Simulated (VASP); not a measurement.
# YTi17O36 (a cell with a defect) in VASP: single point with PBE

Aim: the single point of YTi17O36 (a cell with a defect) with PBE.

Everything below comes from runs of VASP 6.6.1. Logs are shortened: lines on timing, memory, paths and dates and some standing lists are left out, and cuts for length are marked.

## (1) The cell of the first run

The cell holds a defect, 54 atoms: a = 9.331 Å, b = 9.331 Å, c = 9.331 Å, α = 105.07°, β = 105.07°, γ = 118.70°.

## (2) Single point, PBE

Input file INCAR:

```
ALGO     = Normal         # electronic algorithm
EDIFF    = 1E-6           # SCF threshold, eV
ENCUT    = 520            # plane-wave cutoff, eV
GGA      = PE             # functional
ISIF     = 2              # what is computed and relaxed
ISMEAR   = 0              # smearing method
LASPH    = True           # aspherical terms in the spheres
LCHARG   = False          # write CHGCAR
LREAL    = Auto         
LUSENCCL = False        
LWAVE    = False          # write WAVECAR
NBANDS   = 248            # bands
NELECT   = 432.0        
NELM     = 80             # most SCF steps
PREC     = Accurate       # precision mode
SIGMA    = 0.01           # smearing width, eV
```

Input file KPOINTS:

```
k-points
0
Gamma
  2 2 2
```

Input file POSCAR:

```
YTi17O36
1.0
   -5.6763000000      5.6763000000      4.7573000000
    5.6763000000     -5.6763000000      4.7573000000
    5.6763000000      5.6763000000     -4.7573000000
Y Ti O
1 17 36
Direct
    0.0000000000      0.0000000000      0.0000000000
    0.6679998245      0.6679998245      0.3359996490
    0.3320001755      0.3320001755      0.6640003510
    0.3320001755      0.6679998245      0.0000000000
   -0.0046320060      0.3304468623      0.3350788684
    0.6695531377      0.0046320060      0.6649211316
    0.6679998245      0.3320001755      0.0000000000
    0.3397108744      0.0046320060      0.3350788684
   -0.0046320060      0.6602891256      0.6649211316
    0.4260747137      0.2581494174      0.1679252963
    0.0841547378      0.9158452622      0.5000000000
    0.7418505826      0.5739252863      0.8320747037
    0.7418505826      0.9097758789      0.1679252963
    0.4158452622      0.5841547378      0.5000000000
    0.0902241211      0.2581494174      0.8320747037
    0.0841547378      0.5841547378      0.1683094757
    0.7500000000      0.2500000000      0.5000000000
    0.4158452622      0.9158452622      0.8316905243
    0.2346634234      0.2346634234      0.0000000000
    0.8747633394      0.8758864899      0.3368011275
    0.5390853624      0.5379622119      0.6631988725
    0.5390853624      0.8758864899      0.0011231505
    0.2085362539      0.5409423851      0.3324061312
    0.8807949452      0.2164031847      0.6643917605
    0.8747633394      0.5379622119     -0.0011231505
    0.5520114243      0.2164031847      0.3356082395
    0.2085362539      0.8761301227      0.6675938688
    0.6357645627      0.4657014144      0.1700631484
    0.2918817531      0.1244657536      0.4988578390
    0.9445428631      0.7660703220      0.8215274589
    0.9445428631      0.1230154042      0.1784725411
    0.6256079146      0.7930239141      0.5011421610
    0.2956382660      0.4657014144      0.8299368516
    0.2918817531      0.7930239141      0.1674159995
    0.9577749743      0.4577749743      0.5000000000
    0.6256079146      0.1244657536      0.8325840005
    0.2339296780      0.0554571369      0.1784725411
    0.8755342464      0.7081182469      0.5011421610
    0.5342985856      0.3642354373      0.8299368516
    0.5342985856      0.7043617340      0.1700631484
    0.2069760859      0.3743920854      0.4988578390
    0.8769845958      0.0554571369      0.8215274589
    0.8755342464      0.3743920854      0.1674159995
    0.5422250257      0.0422250257      0.5000000000
    0.2069760859      0.7081182469      0.8325840005
    0.7653365766      0.7653365766      0.0000000000
    0.4620377881      0.4609146376      0.3368011275
    0.1241135101      0.1252366606      0.6631988725
    0.1241135101      0.4609146376     -0.0011231505
    0.7835968153      0.1192050548      0.3356082395
    0.4590576149      0.7914637461      0.6675938688
    0.4620377881      0.1252366606      0.0011231505
    0.1238698773      0.7914637461      0.3324061312
    0.7835968153      0.4479885757      0.6643917605
```

Potentials or basis: VASP PAW PBE potentials, release 64 (Y_sv, Ti_sv, O).

Command:

```console
> cat potpaw_PBE.64/Y_sv/POTCAR potpaw_PBE.64/Ti_sv/POTCAR potpaw_PBE.64/O/POTCAR > POTCAR
> mpirun -np 1 vasp_std > vasp.out
```

OUTCAR:

```text
EDIFF = 1E-6
   ENCUT = 520
   GGA = PE
   ISIF = 2
   ISMEAR = 0
   LASPH = True
   LREAL = Auto
   NELECT = 432.0
   NELM = 80
   PREC = Accurate

 ion  position               nearest neighbor table
   1  0.000  0.000  0.000-  30 2.09  31 2.09  37 2.09  42 2.09  19 2.23  46 2.23  10 3.11  12 3.11
                            13 3.11  15 3.11
   2  0.668  0.668  0.336-  32 1.93  38 1.93  28 1.94  40 1.94  20 1.97  47 1.97
   3  0.332  0.332  0.664-  41 1.93  29 1.93  39 1.94  33 1.94  48 1.97  21 1.97
   4  0.332  0.668  0.000-  34 1.93  45 1.93  40 1.94  33 1.94  22 1.97  49 1.97
   5  0.995  0.330  0.335-  31 1.84  35 1.91  41 1.93  43 1.93  50 2.01  23 2.03
   6  0.670  0.005  0.665-  42 1.84  44 1.91  32 1.93  36 1.93  24 2.01  51 2.03
   7  0.668  0.332  0.000-  36 1.93  43 1.93  39 1.94  28 1.94  25 1.97  52 1.97
   8  0.340  0.005  0.335-  37 1.84  44 1.91  29 1.93  34 1.93  26 2.01  53 2.03
   9  0.995  0.660  0.665-  30 1.84  35 1.91  38 1.93  45 1.93  54 2.01  27 2.03
  10  0.426  0.258  0.168-  19 1.92  37 1.93  52 1.93  47 1.93  26 1.94  28 1.97   1 3.11
  11  0.084  0.916  0.500-  27 1.92  53 1.92  48 1.93  20 1.93  29 1.99  38 1.99
  12  0.742  0.574  0.832-  46 1.92  30 1.93  25 1.93  21 1.93  54 1.94  39 1.97   1 3.11
  13  0.742  0.910  0.168-  46 1.92  31 1.93  22 1.93  20 1.93  50 1.94  40 1.97   1 3.11
  14  0.416  0.584  0.500-  23 1.92  51 1.92  47 1.93  21 1.93  32 1.99  41 1.99
  15  0.090  0.258  0.832-  19 1.92  42 1.93  49 1.93  48 1.93  24 1.94  33 1.97   1 3.11
  16  0.084  0.584  0.168-  23 1.92  53 1.92  25 1.93  49 1.93  43 1.99  34 1.99
  17  0.750  0.250  0.500-  26 1.89  54 1.89  50 1.89  24 1.89  35 1.98  44 1.98
[... 35 lines left out ...]
  53  0.124  0.791  0.332-  16 1.92  11 1.92   8 2.03
  54  0.784  0.448  0.664-  17 1.89  12 1.94   9 2.01

  LATTYP: Found a body centered tetragonal cell.
 ALAT       =    11.3526000000
 C/A-ratio  =     0.8380987615

  Lattice vectors:

 A1 = (  -5.6763000000,   5.6763000000,   4.7573000000)
 A2 = (   5.6763000000,  -5.6763000000,   4.7573000000)
 A3 = (   5.6763000000,   5.6763000000,  -4.7573000000)

Analysis of symmetry for initial positions (statically):
=====================================================================
 Subroutine PRICEL returns:
 Original cell was already a primitive cell.

 Routine SETGRP: Setting up the symmetry group for a
 body centered tetragonal supercell.

 Subroutine GETGRP returns: Found  8 space group operations
 (whereof  8 operations were pure point group operations)
 out of a pool of 16 trial point group operations.

The static configuration has the point symmetry D_2d.

Analysis of symmetry for dynamics (positions and initial velocities):
=====================================================================
 Subroutine PRICEL returns:
 Original cell was already a primitive cell.

 Routine SETGRP: Setting up the symmetry group for a
 body centered tetragonal supercell.

 Subroutine GETGRP returns: Found  8 space group operations
 (whereof  8 operations were pure point group operations)
 out of a pool of 16 trial point group operations.

The dynamic configuration has the point symmetry D_2d.

 Subroutine INISYM returns: Found  8 space group operations
 (whereof  8 operations are pure point group operations),
 and found     1 'primitive' translations

----------------------------------------------------------------------------------------

                                     Primitive cell

  volume of cell :     613.1281

  direct lattice vectors                    reciprocal lattice vectors
    -5.676300000  5.676300000  4.757300000     0.000000000  0.088085549  0.105101633
     5.676300000 -5.676300000  4.757300000     0.088085549  0.000000000  0.105101633
     5.676300000  5.676300000 -4.757300000     0.088085549  0.088085549  0.000000000

  length of vectors
     9.331273582  9.331273582  9.331273582     0.137132845  0.137132845  0.124571778
[... 115 lines left out ...]

 KPOINTS: k-points

Automatic generation of k-mesh.
 Grid dimensions read from file:
 generate k-points for:    2    2    2

 Generating k-lattice:

  Cartesian coordinates                     Fractional coordinates (reciprocal lattice)
     0.000000000  0.044042774  0.052550817     0.500000000  0.000000000  0.000000000
     0.044042774  0.000000000  0.052550817     0.000000000  0.500000000  0.000000000
     0.044042774  0.044042774  0.000000000     0.000000000  0.000000000  0.500000000

  Length of vectors
     0.068566423  0.068566423  0.062285889

  Shift w.r.t. Gamma in fractional coordinates (k-lattice)
     0.000000000  0.000000000  0.000000000

 Subroutine IBZKPT returns following result:
 ===========================================

 Found      4 irreducible k-points:

 Following reciprocal coordinates:
            Coordinates               Weight
  0.000000  0.000000  0.000000      1.000000
  0.500000  0.000000  0.000000      4.000000
  0.500000  0.500000  0.000000      2.000000
  0.500000  0.500000  0.500000      1.000000
   k-points           NKPTS =      4   k-points in BZ     NKDIM =      4   number of bands    NBANDS=    248
   number of dos      NEDOS =    301   number of ions     NIONS =     54
   total plane-waves  NPLWV = 343000
   dimension x,y,z NGX =    70 NGY =   70 NGZ =   70
   dimension x,y,z NGXF=   140 NGYF=  140 NGZF=  140
   ions per type =               1  17  36
   NGX,Y,Z   is equivalent  to a cutoff of  12.47, 12.47, 12.47 a.u.
   NGXF,Y,Z  is equivalent  to a cutoff of  24.94, 24.94, 24.94 a.u.
 SYSTEM =  unknown system
   PREC   = accura    normal or accurate (medium, high low for compatibility)
   ISTART =      0    job   : 0-new  1-cont  2-samecut
   ICHARG =      2    charge: 1-file 2-atom 10-const
   ISPIN  =      1    spin polarized calculation?
   LNONCOLLINEAR =      F non collinear calculations
   LSORBIT =      F    spin-orbit coupling
   LASPH  =      T    aspherical Exc in radial PAW
   ENCUT  =  520.0 eV  38.22 Ry    6.18 a.u.  17.35 17.35 17.35*2*pi/ulx,y,z
   NELM   =     80;   NELMIN=  2; NELMDL= -5     # of ELM steps
   EDIFF  = 0.1E-05   stopping-criterion for ELM
   LREAL  =      T    real-space projection
   EDIFFG = 0.1E-04   stopping-criterion for IOM
   NSW    =      0    number of steps for IOM
   IBRION =     -1    ionic relax: 0-MD 1-quasi-New 2-CG
   NFREE  =      0    steps in history (QN), initial steepest desc. (CG)
   ISIF   =      2    stress and relaxation
   ISYM   =      2    0-nonsym 1-usesym 2-fastsym
   POTIM  = 0.5000    time-step for ionic-motion
   TEBEG  =    0.0;   TEEND  =   0.0 temperature during run
   PSTRESS=    0.0 pullay stress
   NELECT =     432.0000    total number of electrons
   NUPDOWN=      -1.0000    fix difference up-down
   EMIN   =  10.00;   EMAX   =-10.00  energy-range for DOS
   EFERMI =   0.00;   METHOD = LEGACY
   ISMEAR =     0;   SIGMA  =   0.01  broadening in eV -4-tet -1-fermi 0-gaus
   EFERMI_NEDOS =   21; number of points for ismear=-14 and -15
   IALGO  =     38    algorithm
   IMIX   =      4    mixing-type and parameters
     AMIX     =   0.40;   BMIX     =  1.00
     AMIX_MAG =   1.60;   BMIX_MAG =  1.00
  volume/ion in A,a.u.               =      11.35        76.62
  Fermi-wavevector in a.u.,A,eV,Ry     =   1.456752  2.752862 28.873289  2.122127
  Thomas-Fermi vector in A             =   2.573634
   LORBIT       =      0    0 simple, 1 ext, 2 COOP (PROOUT), +10 PAW based schemes
   GGA     = PE    functional components
   LHFCALC =     F    Hartree Fock is set to
   AEXX    =    0.0000 exact exchange contribution
   IVDW    =     0    specifies the selected vdW correction
   LEPSILON=     F    determine dielectric tensor
   LRPA    =     F    only Hartree local field effects (RPA)
 non-spin polarized calculation
 Gauss-broadening in eV      SIGMA  =   0.01
  energy-cutoff  :      520.00
  volume of cell :      613.13
 maximum number of plane-waves:     16554
 NGX is ok and might be reduce to    70
   NGX = 35   NGY = 35   NGZ = 35

 number of electron     431.9999995 magnetization

 Free energy of the ion-electron system (eV)
  ---------------------------------------------------
  ext. energy  EPLUGINS =         0.00000000
  ---------------------------------------------------
  free energy    TOTEN  =      -477.01672504 eV

  energy without entropy =     -477.01672504  energy(sigma->0) =     -477.01672504

 E-fermi :   3.5666     XC(G=0): -10.7828

 val. band max:        3.4639095667   @ k =   0.5000   0.5000   0.0000
 cond. band min:       5.5761654748   @ k =   0.0000   0.0000   0.0000
 fundamental gap:      2.1122559081
 Fermi energy:         3.5666307090

 k-point     1 :       0.0000    0.0000    0.0000
  band No.  band energies     occupation
      1     -53.0286      2.00000
      2     -53.0248      2.00000
      3     -53.0182      2.00000
      4     -53.0182      2.00000
      5     -52.9984      2.00000
      6     -52.9984      2.00000
[... 913 lines left out ...]
    227       6.6767      0.00000
    228       6.6767      0.00000
 [bands above 228 left out]

------------------------ aborting loop because EDIFF is reached ----------------------------------------

  FORCE on cell =-STRESS in cart. coord.  units (eV):
  Direction    XX          YY          ZZ          XY          YZ          ZX
  --------------------------------------------------------------------------------------
  -------------------------------------------------------------------------------------
  Total       49.7726939     49.7726939     46.3985415      0.0000000      0.0000000      0.0000000
  in kB      130.0620270    130.0620270    121.2449615      0.0000000      0.0000000      0.0000000
  external PRESSURE =     127.1230051 kB  Pullay stress =       0.0000000 kB

 VOLUME and BASIS-vectors are now :
 -----------------------------------------------------------------------------
  energy-cutoff  :      520.00
  volume of cell :      613.13
      direct lattice vectors                 reciprocal lattice vectors
    -5.676300000  5.676300000  4.757300000     0.000000000  0.088085549  0.105101633
     5.676300000 -5.676300000  4.757300000     0.088085549  0.000000000  0.105101633
     5.676300000  5.676300000 -4.757300000     0.088085549  0.088085549  0.000000000

 POSITION                                       TOTAL-FORCE (eV/Angst)
 -----------------------------------------------------------------------------------
      0.00000      0.00000      0.00000         0.000000     -0.000000      0.000000
      1.90723      1.90723      4.75730         0.002284      0.002284      0.000000
      3.76907      3.76907      0.00000        -0.002284     -0.002284     -0.000000
      1.90723     -1.90723      4.75730         0.002284     -0.002284      0.000000
     -1.87228      5.67630      4.71323         0.015674     -0.000000      0.018138
     -0.00000      7.54858      0.04407        -0.000000     -0.015674     -0.018138
[... 46 lines left out ...]
      5.67630     -1.90263      2.77316         0.000000      0.000533     -0.010798
      1.86627      5.67630      2.69831         0.008227      0.000000     -0.017685
 -----------------------------------------------------------------------------------
    total drift:                                0.000003     -0.000003      0.000000

  FREE ENERGIE OF THE ION-ELECTRON SYSTEM (eV)
  ---------------------------------------------------
  free  energy   TOTEN  =      -477.0167250373 eV

  energy  without entropy=     -477.0167250373  energy(sigma->0) =     -477.01672504
```

Run time: 4.4 min. Hardware: 1 × NVIDIA H100 80GB with 1 thread of Intel Xeon Platinum 8481C at 2.70GHz (Sapphire Rapids), shared host; peak memory 1.8 GiB.

Results:

```
Free energy   : -477.0167 eV
Largest force : 0.073 eV/Å
```

Forces in eV/Å, atoms in the order of the input:
```
Y    0.000  0.000  0.000
Ti   0.002  0.002  0.000
Ti  -0.002 -0.002  0.000
Ti   0.002 -0.002  0.000
Ti   0.016  0.000  0.018
Ti   0.000 -0.016 -0.018
Ti  -0.002  0.002  0.000
Ti   0.000  0.016 -0.018
Ti  -0.016  0.000  0.018
Ti   0.000 -0.010  0.008
Ti  -0.013  0.013  0.000
Ti   0.010  0.000 -0.008
Ti  -0.010  0.000 -0.008
Ti   0.013 -0.013  0.000
Ti   0.000  0.010  0.008
Ti   0.013  0.013  0.000
Ti   0.000  0.000  0.000
Ti  -0.013 -0.013  0.000
O    0.000  0.000 -0.007
O   -0.002 -0.007  0.025
O    0.002  0.007  0.025
O   -0.002  0.007  0.025
O    0.001  0.000  0.011
O    0.000  0.008  0.018
O    0.002 -0.007  0.025
O    0.000 -0.008  0.018
O   -0.001  0.000  0.011
O    0.000  0.000  0.029
O   -0.003  0.001  0.025
O    0.067  0.000  0.027
O   -0.067  0.000  0.027
O    0.003 -0.001  0.025
O    0.000  0.000  0.029
O    0.003  0.001  0.025
O    0.000  0.000  0.017
O   -0.003 -0.001  0.025
O    0.000 -0.067 -0.027
O   -0.001  0.003 -0.025
O    0.000  0.000 -0.029
O    0.000  0.000 -0.029
O    0.001 -0.003 -0.025
O    0.000  0.067 -0.027
O    0.001  0.003 -0.025
O    0.000  0.000 -0.017
O   -0.001 -0.003 -0.025
O    0.000  0.000  0.007
O   -0.007 -0.002 -0.025
O    0.007  0.002 -0.025
O   -0.007  0.002 -0.025
O   -0.008  0.000 -0.018
O    0.000 -0.001 -0.011
O    0.007 -0.002 -0.025
O    0.000  0.001 -0.011
O    0.008  0.000 -0.018
```

Caveat: the k points lie up to 0.43 Å⁻¹ apart; the cell carries a net charge on a neutralising background, which shifts energy and pressure; the cell is charged against a uniform background, so pressure and absolute levels hang on convention.
